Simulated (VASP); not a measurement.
# KRuN (Cm) in VASP: single point with PBE

Aim: the single point of KRuN with PBE.

All numbers are computed with VASP 6.6.1; they aren't measurements. Logs are shortened: lines on timing, memory, paths and dates and some standing lists are left out, and cuts for length are marked.

### Step 1. The structure

The structure is monoclinic, space group Cm (No. 8). Conventional cell: a = 5.682 Å, b = 3.291 Å, c = 5.914 Å, α = 90.00°, β = 108.65°, γ = 90.00°. Around Ru (site symmetry m) lie 3 N at 1.95 Å. K (site symmetry m) has 4 N at 2.97 to 3.31 Å and 6 K at 3.28 to 3.29 Å and 3 Ru at 3.32 Å as nearest neighbours. N (site symmetry m) is surrounded by 3 Ru at 1.95 Å.

The cell comes from a database or a generator and needn't be the stable form of this composition.

### Step 2. Single point, PBE

Contents of INCAR:

```
  PREC = Accurate
  ENCUT = 450
  EDIFF = 1E-6
  ISMEAR = 0
  SIGMA = 0.02
  LREAL = False
  LASPH = True
  NELM = 80
  ALGO = Fast
  ISIF = 2
  LWAVE = False
  LCHARG = False
  GGA = PE
```

Contents of KPOINTS:

```
Automatic mesh
0
Gamma
  4 4 2
```

Contents of POSCAR:

```
KRuN
1.0
    2.8411024619     -1.6455321026      0.0000000000
    2.8411024619      1.6455321026      0.0000000000
   -1.8915224924      0.0000000000      5.6028914484
Ru K N
1 1 1
Direct
    0.4229420000      0.4229420000      0.5454880000
    0.9277120000      0.9277120000      0.0591830000
    0.7313450000      0.7313450000      0.4683280000
```

Potentials or basis: VASP PAW PBE potentials, release 64 (Ru_sv_GW, K_sv_GW, N_GW).

On the command line:

```console
cat potpaw_PBE.64/Ru_sv_GW/POTCAR potpaw_PBE.64/K_sv_GW/POTCAR potpaw_PBE.64/N_GW/POTCAR > POTCAR
mpirun -np 1 vasp_std > vasp.out
```

OUTCAR:

```text
PREC = Accurate
   ENCUT = 450
   EDIFF = 1E-6
   ISMEAR = 0
   LREAL = False
   LASPH = True
   NELM = 80
   ISIF = 2
   GGA = PE

 ion  position               nearest neighbor table
   1  0.423  0.423  0.545-   3 1.95   3 1.95   3 1.95
   2  0.928  0.928  0.059-
   3  0.731  0.731  0.468-   1 1.95   1 1.95   1 1.95

  LATTYP: Found a base centered monoclinic cell.
 ALAT       =     5.6822049238
 B/A-ratio  =     0.5791878768
 C/A-ratio  =     1.0407165858
 COS(beta)  =    -0.3198616269

  Lattice vectors:

 A1 = (   2.8411024619,  -1.6455321026,   0.0000000000)
 A2 = (   2.8411024619,   1.6455321026,   0.0000000000)
 A3 = (  -1.8915224924,   0.0000000000,   5.6028914484)

Analysis of symmetry for initial positions (statically):
=====================================================================
 Subroutine PRICEL returns:
 Original cell was already a primitive cell.

 Routine SETGRP: Setting up the symmetry group for a
 base centered monoclinic supercell.

 Subroutine GETGRP returns: Found  2 space group operations
 (whereof  2 operations were pure point group operations)
 out of a pool of  4 trial point group operations.

The static configuration has the point symmetry C_1h.

Analysis of symmetry for dynamics (positions and initial velocities):
=====================================================================
 Subroutine PRICEL returns:
 Original cell was already a primitive cell.

 Routine SETGRP: Setting up the symmetry group for a
 base centered monoclinic supercell.

 Subroutine GETGRP returns: Found  2 space group operations
 (whereof  2 operations were pure point group operations)
 out of a pool of  4 trial point group operations.

The dynamic configuration has the point symmetry C_1h.

 Subroutine INISYM returns: Found  2 space group operations
 (whereof  2 operations are pure point group operations),
 and found     1 'primitive' translations

----------------------------------------------------------------------------------------

                                     Primitive cell

  volume of cell :      52.3884

  direct lattice vectors                    reciprocal lattice vectors
     2.841102462 -1.645532103  0.000000000     0.175988021 -0.303853081  0.059413127
     2.841102462  1.645532103  0.000000000     0.175988021  0.303853081  0.059413127
    -1.891522492  0.000000000  5.602891448     0.000000000  0.000000000  0.178479274

  length of vectors
     3.283236071  3.283236071  5.913564908     0.356129749  0.356129749  0.178479274

  position of ions in fractional coordinates (direct lattice)
     0.422942000  0.422942000  0.545488000
     0.927712000  0.927712000  0.059183000
     0.731345000  0.731345000  0.468328000

  ion indices of the primitive-cell ions
   primitive index   ion index
                 1           1
                 2           2
                 3           3

----------------------------------------------------------------------------------------

 KPOINTS: Automatic mesh

Automatic generation of k-mesh.
 Grid dimensions read from file:
 generate k-points for:    4    4    2

 Generating k-lattice:

  Cartesian coordinates                     Fractional coordinates (reciprocal lattice)
     0.043997005 -0.075963270  0.014853282     0.250000000  0.000000000  0.000000000
     0.043997005  0.075963270  0.014853282     0.000000000  0.250000000  0.000000000
     0.000000000  0.000000000  0.089239637     0.000000000  0.000000000  0.500000000

  Length of vectors
     0.089032437  0.089032437  0.089239637

  Shift w.r.t. Gamma in fractional coordinates (k-lattice)
     0.000000000  0.000000000  0.000000000

 Subroutine IBZKPT returns following result:
 ===========================================

 Found     14 irreducible k-points:

 Following reciprocal coordinates:
            Coordinates               Weight
  0.000000  0.000000  0.000000      1.000000
  0.250000  0.000000  0.000000      4.000000
  0.500000  0.000000  0.000000      2.000000
  0.250000  0.250000  0.000000      2.000000
  0.500000  0.250000 -0.000000      4.000000
 -0.250000  0.250000  0.000000      2.000000
  0.500000  0.500000  0.000000      1.000000
  0.000000  0.000000  0.500000      1.000000
  0.250000  0.000000  0.500000      4.000000
  0.500000  0.000000  0.500000      2.000000
  0.250000  0.250000  0.500000      2.000000
  0.500000  0.250000  0.500000      4.000000
 -0.250000  0.250000  0.500000      2.000000
  0.500000  0.500000  0.500000      1.000000
   k-points           NKPTS =     14   k-points in BZ     NKDIM =     14   number of bands    NBANDS=     19
   number of dos      NEDOS =    301   number of ions     NIONS =      3
   total plane-waves  NPLWV =  24192
   dimension x,y,z NGX =    24 NGY =   24 NGZ =   42
   dimension x,y,z NGXF=    48 NGYF=   48 NGZF=   84
   ions per type =               1   1   1
   NGX,Y,Z   is equivalent  to a cutoff of  12.15, 12.15, 11.81 a.u.
   NGXF,Y,Z  is equivalent  to a cutoff of  24.30, 24.30, 23.61 a.u.
 SYSTEM =  unknown system
   PREC   = accura    normal or accurate (medium, high low for compatibility)
   ISTART =      0    job   : 0-new  1-cont  2-samecut
   ICHARG =      2    charge: 1-file 2-atom 10-const
   ISPIN  =      1    spin polarized calculation?
   LNONCOLLINEAR =      F non collinear calculations
   LSORBIT =      F    spin-orbit coupling
   LASPH  =      T    aspherical Exc in radial PAW
   ENCUT  =  450.0 eV  33.07 Ry    5.75 a.u.   5.68  5.68 10.23*2*pi/ulx,y,z
   NELM   =     80;   NELMIN=  2; NELMDL= -5     # of ELM steps
   EDIFF  = 0.1E-05   stopping-criterion for ELM
   LREAL  =      F    real-space projection
   EDIFFG = 0.1E-04   stopping-criterion for IOM
   NSW    =      0    number of steps for IOM
   IBRION =     -1    ionic relax: 0-MD 1-quasi-New 2-CG
   NFREE  =      0    steps in history (QN), initial steepest desc. (CG)
   ISIF   =      2    stress and relaxation
   ISYM   =      2    0-nonsym 1-usesym 2-fastsym
   POTIM  = 0.5000    time-step for ionic-motion
   TEBEG  =    0.0;   TEEND  =   0.0 temperature during run
   PSTRESS=    0.0 pullay stress
   NELECT =      30.0000    total number of electrons
   NUPDOWN=      -1.0000    fix difference up-down
   EMIN   =  10.00;   EMAX   =-10.00  energy-range for DOS
   EFERMI =   0.00;   METHOD = LEGACY
   ISMEAR =     0;   SIGMA  =   0.02  broadening in eV -4-tet -1-fermi 0-gaus
   EFERMI_NEDOS =   21; number of points for ismear=-14 and -15
   IALGO  =     68    algorithm
   IMIX   =      4    mixing-type and parameters
     AMIX     =   0.40;   BMIX     =  1.00
     AMIX_MAG =   1.60;   BMIX_MAG =  1.00
  volume/ion in A,a.u.               =      17.46       117.84
  Fermi-wavevector in a.u.,A,eV,Ry     =   1.359471  2.569029 25.145780  1.848163
  Thomas-Fermi vector in A             =   2.486216
   LORBIT       =      0    0 simple, 1 ext, 2 COOP (PROOUT), +10 PAW based schemes
   GGA     = PE    functional components
   LHFCALC =     F    Hartree Fock is set to
   AEXX    =    0.0000 exact exchange contribution
   IVDW    =     0    specifies the selected vdW correction
   LEPSILON=     F    determine dielectric tensor
   LRPA    =     F    only Hartree local field effects (RPA)
 non-spin polarized calculation
 RMM-DIIS sequential band-by-band and
 Gauss-broadening in eV      SIGMA  =   0.02
  energy-cutoff  :      450.00
  volume of cell :       52.39
 maximum number of plane-waves:      1156
 NGX is ok and might be reduce to    24
   NGX = 11   NGY = 11   NGZ = 21

 number of electron      30.0000000 magnetization

 Free energy of the ion-electron system (eV)
  ---------------------------------------------------
  ext. energy  EPLUGINS =         0.00000000
  ---------------------------------------------------
  free energy    TOTEN  =       -20.35773168 eV

  energy without entropy =      -20.35773168  energy(sigma->0) =      -20.35773168

 E-fermi :   6.4705     XC(G=0): -10.3405

 val. band max:        6.3272167075   @ k =   0.2500   0.2500   0.0000
 cond. band min:       7.2120484357   @ k =   0.5000   0.2500  -0.0000
 fundamental gap:      0.8848317282
 Fermi energy:         6.4704975595

 k-point     1 :       0.0000    0.0000    0.0000
  band No.  band energies     occupation
      1     -66.1336      2.00000
      2     -36.3157      2.00000
      3     -36.3057      2.00000
      4     -35.7889      2.00000
      5     -24.9744      2.00000
      6      -9.2018      2.00000
[... 11 lines left out ...]
     18      12.2099      0.00000
     19      12.5096      0.00000

 k-point     2 :       0.2500    0.0000    0.0000
  band No.  band energies     occupation
      1     -66.1287      2.00000
      2     -36.3853      2.00000
      3     -36.3254      2.00000
      4     -35.7810      2.00000
      5     -24.8750      2.00000
      6      -8.9174      2.00000
[... 11 lines left out ...]
     18      10.0507      0.00000
     19      11.5165      0.00000

 k-point     3 :       0.5000    0.0000    0.0000
  band No.  band energies     occupation
      1     -66.1239      2.00000
      2     -36.4561      2.00000
      3     -36.3429      2.00000
      4     -35.7734      2.00000
      5     -24.7726      2.00000
      6      -9.2317      2.00000
[... 11 lines left out ...]
     18       8.3763      0.00000
     19      10.3585      0.00000

 k-point     4 :       0.2500    0.2500    0.0000
  band No.  band energies     occupation
      1     -66.1287      2.00000
      2     -36.3780      2.00000
      3     -36.3336      2.00000
      4     -35.7812      2.00000
      5     -24.8739      2.00000
      6      -8.9484      2.00000
[... 11 lines left out ...]
     18      10.3758      0.00000
     19      12.0182      0.00000

 k-point     5 :       0.5000    0.2500   -0.0000
  band No.  band energies     occupation
      1     -66.1238      2.00000
      2     -36.4277      2.00000
      3     -36.3719      2.00000
      4     -35.7733      2.00000
      5     -24.7719      2.00000
      6      -9.0158      2.00000
[... 11 lines left out ...]
     18       9.4983      0.00000
     19      11.2192      0.00000

 k-point     6 :      -0.2500    0.2500    0.0000
  band No.  band energies     occupation
      1     -66.1238      2.00000
      2     -36.4330      2.00000
      3     -36.3656      2.00000
      4     -35.7733      2.00000
      5     -24.7731      2.00000
      6      -9.0112      2.00000
[... 11 lines left out ...]
     18       9.9888      0.00000
     19      11.7329      0.00000

 k-point     7 :       0.5000    0.5000    0.0000
  band No.  band energies     occupation
      1     -66.1237      2.00000
      2     -36.4492      2.00000
      3     -36.3511      2.00000
      4     -35.7734      2.00000
      5     -24.7706      2.00000
      6      -9.2197      2.00000
[... 11 lines left out ...]
     18       9.4661      0.00000
     19      10.6518      0.00000

 k-point     8 :       0.0000    0.0000    0.5000
  band No.  band energies     occupation
      1     -66.1336      2.00000
      2     -36.3161      2.00000
      3     -36.3058      2.00000
      4     -35.7896      2.00000
      5     -24.9730      2.00000
      6      -9.4300      2.00000
[... 11 lines left out ...]
     18      11.1567      0.00000
     19      11.8198      0.00000

 k-point     9 :       0.2500    0.0000    0.5000
  band No.  band energies     occupation
      1     -66.1287      2.00000
      2     -36.3854      2.00000
      3     -36.3255      2.00000
      4     -35.7813      2.00000
      5     -24.8745      2.00000
      6      -9.0388      2.00000
[... 11 lines left out ...]
     18      10.0446      0.00000
     19      10.6539      0.00000

 k-point    10 :       0.5000    0.0000    0.5000
  band No.  band energies     occupation
      1     -66.1239      2.00000
      2     -36.4561      2.00000
      3     -36.3429      2.00000
      4     -35.7736      2.00000
      5     -24.7730      2.00000
      6      -9.2168      2.00000
[... 11 lines left out ...]
     18       9.5115      0.00000
     19      12.7982      0.00000

 k-point    11 :       0.2500    0.2500    0.5000
  band No.  band energies     occupation
      1     -66.1287      2.00000
      2     -36.3780      2.00000
      3     -36.3336      2.00000
      4     -35.7811      2.00000
      5     -24.8734      2.00000
      6      -9.0139      2.00000
[... 11 lines left out ...]
     18      10.8785      0.00000
     19      11.8580      0.00000

 k-point    12 :       0.5000    0.2500    0.5000
  band No.  band energies     occupation
      1     -66.1238      2.00000
      2     -36.4277      2.00000
      3     -36.3718      2.00000
      4     -35.7733      2.00000
      5     -24.7719      2.00000
      6      -9.0160      2.00000
[... 11 lines left out ...]
     18       9.4992      0.00000
     19      10.8780      0.00000

 k-point    13 :      -0.2500    0.2500    0.5000
  band No.  band energies     occupation
      1     -66.1239      2.00000
      2     -36.4330      2.00000
      3     -36.3659      2.00000
      4     -35.7734      2.00000
      5     -24.7731      2.00000
      6      -9.0059      2.00000
[... 11 lines left out ...]
     18      10.4225      0.00000
     19      11.7693      0.00000

 k-point    14 :       0.5000    0.5000    0.5000
  band No.  band energies     occupation
      1     -66.1237      2.00000
      2     -36.4493      2.00000
      3     -36.3513      2.00000
      4     -35.7732      2.00000
      5     -24.7703      2.00000
      6      -9.2350      2.00000
[... 11 lines left out ...]
     18       8.3733      0.00000
     19      10.3945      0.00000

------------------------ aborting loop because EDIFF is reached ----------------------------------------

  FORCE on cell =-STRESS in cart. coord.  units (eV):
  Direction    XX          YY          ZZ          XY          YZ          ZX
  --------------------------------------------------------------------------------------
  -------------------------------------------------------------------------------------
  Total       -0.9484224     -1.0403326     -0.6893313      0.0000000      0.0000000      0.0171791
  in kB      -29.0052720    -31.8161290    -21.0815795      0.0000000      0.0000000      0.5253828
  external PRESSURE =     -27.3009935 kB  Pullay stress =       0.0000000 kB

 VOLUME and BASIS-vectors are now :
 -----------------------------------------------------------------------------
  energy-cutoff  :      450.00
  volume of cell :       52.39
      direct lattice vectors                 reciprocal lattice vectors
     2.841102462 -1.645532103  0.000000000     0.175988021 -0.303853081  0.059413127
     2.841102462  1.645532103  0.000000000     0.175988021  0.303853081  0.059413127
    -1.891522492  0.000000000  5.602891448     0.000000000  0.000000000  0.178479274

 POSITION                                       TOTAL-FORCE (eV/Angst)
 -----------------------------------------------------------------------------------
      1.37144      0.00000      3.05631         0.045286      0.000000     -0.425193
      5.15950      0.00000      0.33160        -0.002041      0.000000      0.002080
      3.26980      0.00000      2.62399        -0.043245      0.000000      0.423113
 -----------------------------------------------------------------------------------
    total drift:                                0.001150     -0.000000      0.000471

  FREE ENERGIE OF THE ION-ELECTRON SYSTEM (eV)
  ---------------------------------------------------
  free  energy   TOTEN  =       -20.3577316756 eV

  energy  without entropy=      -20.3577316756  energy(sigma->0) =      -20.35773168
```

Run time: 18 s. Hardware: 1 thread of AMD EPYC 9R45 (Zen 5), shared host; peak memory 0.15 GiB.

What came out:

- Free energy: -20.3577 eV
- Largest force: 0.428 eV/Å
- Band gap on the k mesh: 0.88 eV, indirect (least direct gap 1.65 eV)

Forces in eV/Å, atoms in the order of the input:
```
Ru   0.045  0.000 -0.425
K   -0.002  0.000  0.002
N   -0.043  0.000  0.423
```

Levels at points of the mesh, in eV from the valence-band top:
| k point | band 11 | band 12 | band 13 | band 14 | band 15 | band 16 | band 17 | band 18 | band 19 |
| --- | --- | --- | --- | --- | --- | --- | --- | --- | --- |
| (0.00, 0.00, 0.00) | -6.21 | -4.49 | -1.83 | -0.78 | -0.76 | 2.00 | 3.56 | 5.88 | 6.18 |
| (0.50, 0.00, 0.00) | -4.48 | -4.03 | -1.13 | -1.06 | -0.68 | 0.97 | 1.81 | 2.05 | 4.03 |
| (0.50, 0.50, 0.00) | -4.50 | -4.11 | -1.49 | -0.95 | -0.74 | 0.95 | 1.88 | 3.14 | 4.32 |
| (0.00, 0.00, 0.50) | -6.20 | -4.76 | -1.32 | -0.74 | -0.72 | 1.60 | 3.36 | 4.83 | 5.49 |
| (0.50, 0.00, 0.50) | -4.48 | -4.13 | -1.49 | -0.97 | -0.73 | 0.94 | 1.88 | 3.18 | 6.47 |
| (0.50, 0.50, 0.50) | -4.49 | -4.02 | -1.11 | -1.06 | -0.69 | 0.99 | 1.82 | 2.05 | 4.07 |

Caveat: the k mesh is coarse (spacing up to 0.56 Å⁻¹), so the values aren't converged; the cutoff is under 1.25 times the usual one of these potentials, so pressure, stress and relaxed cells hold a basis-set (Pulay) error. As with any semilocal functional, this PBE gap is likely too small.

### Step 3. The reference run

An earlier run on the cell as given: functional PBE; potentials or basis VASP PAW PBE potentials, release 64 (Ru_pv, K_sv, N); cutoff 520 eV; k mesh 9 × 9 × 5; occupations fermi-dirac, width 0.05 eV; no spin polarisation.

- Pressure: -0.9 GPa
- Largest force: 0.164 eV/Å
- Band gap on the k mesh: 0.59 eV, indirect (least direct gap 1.24 eV)
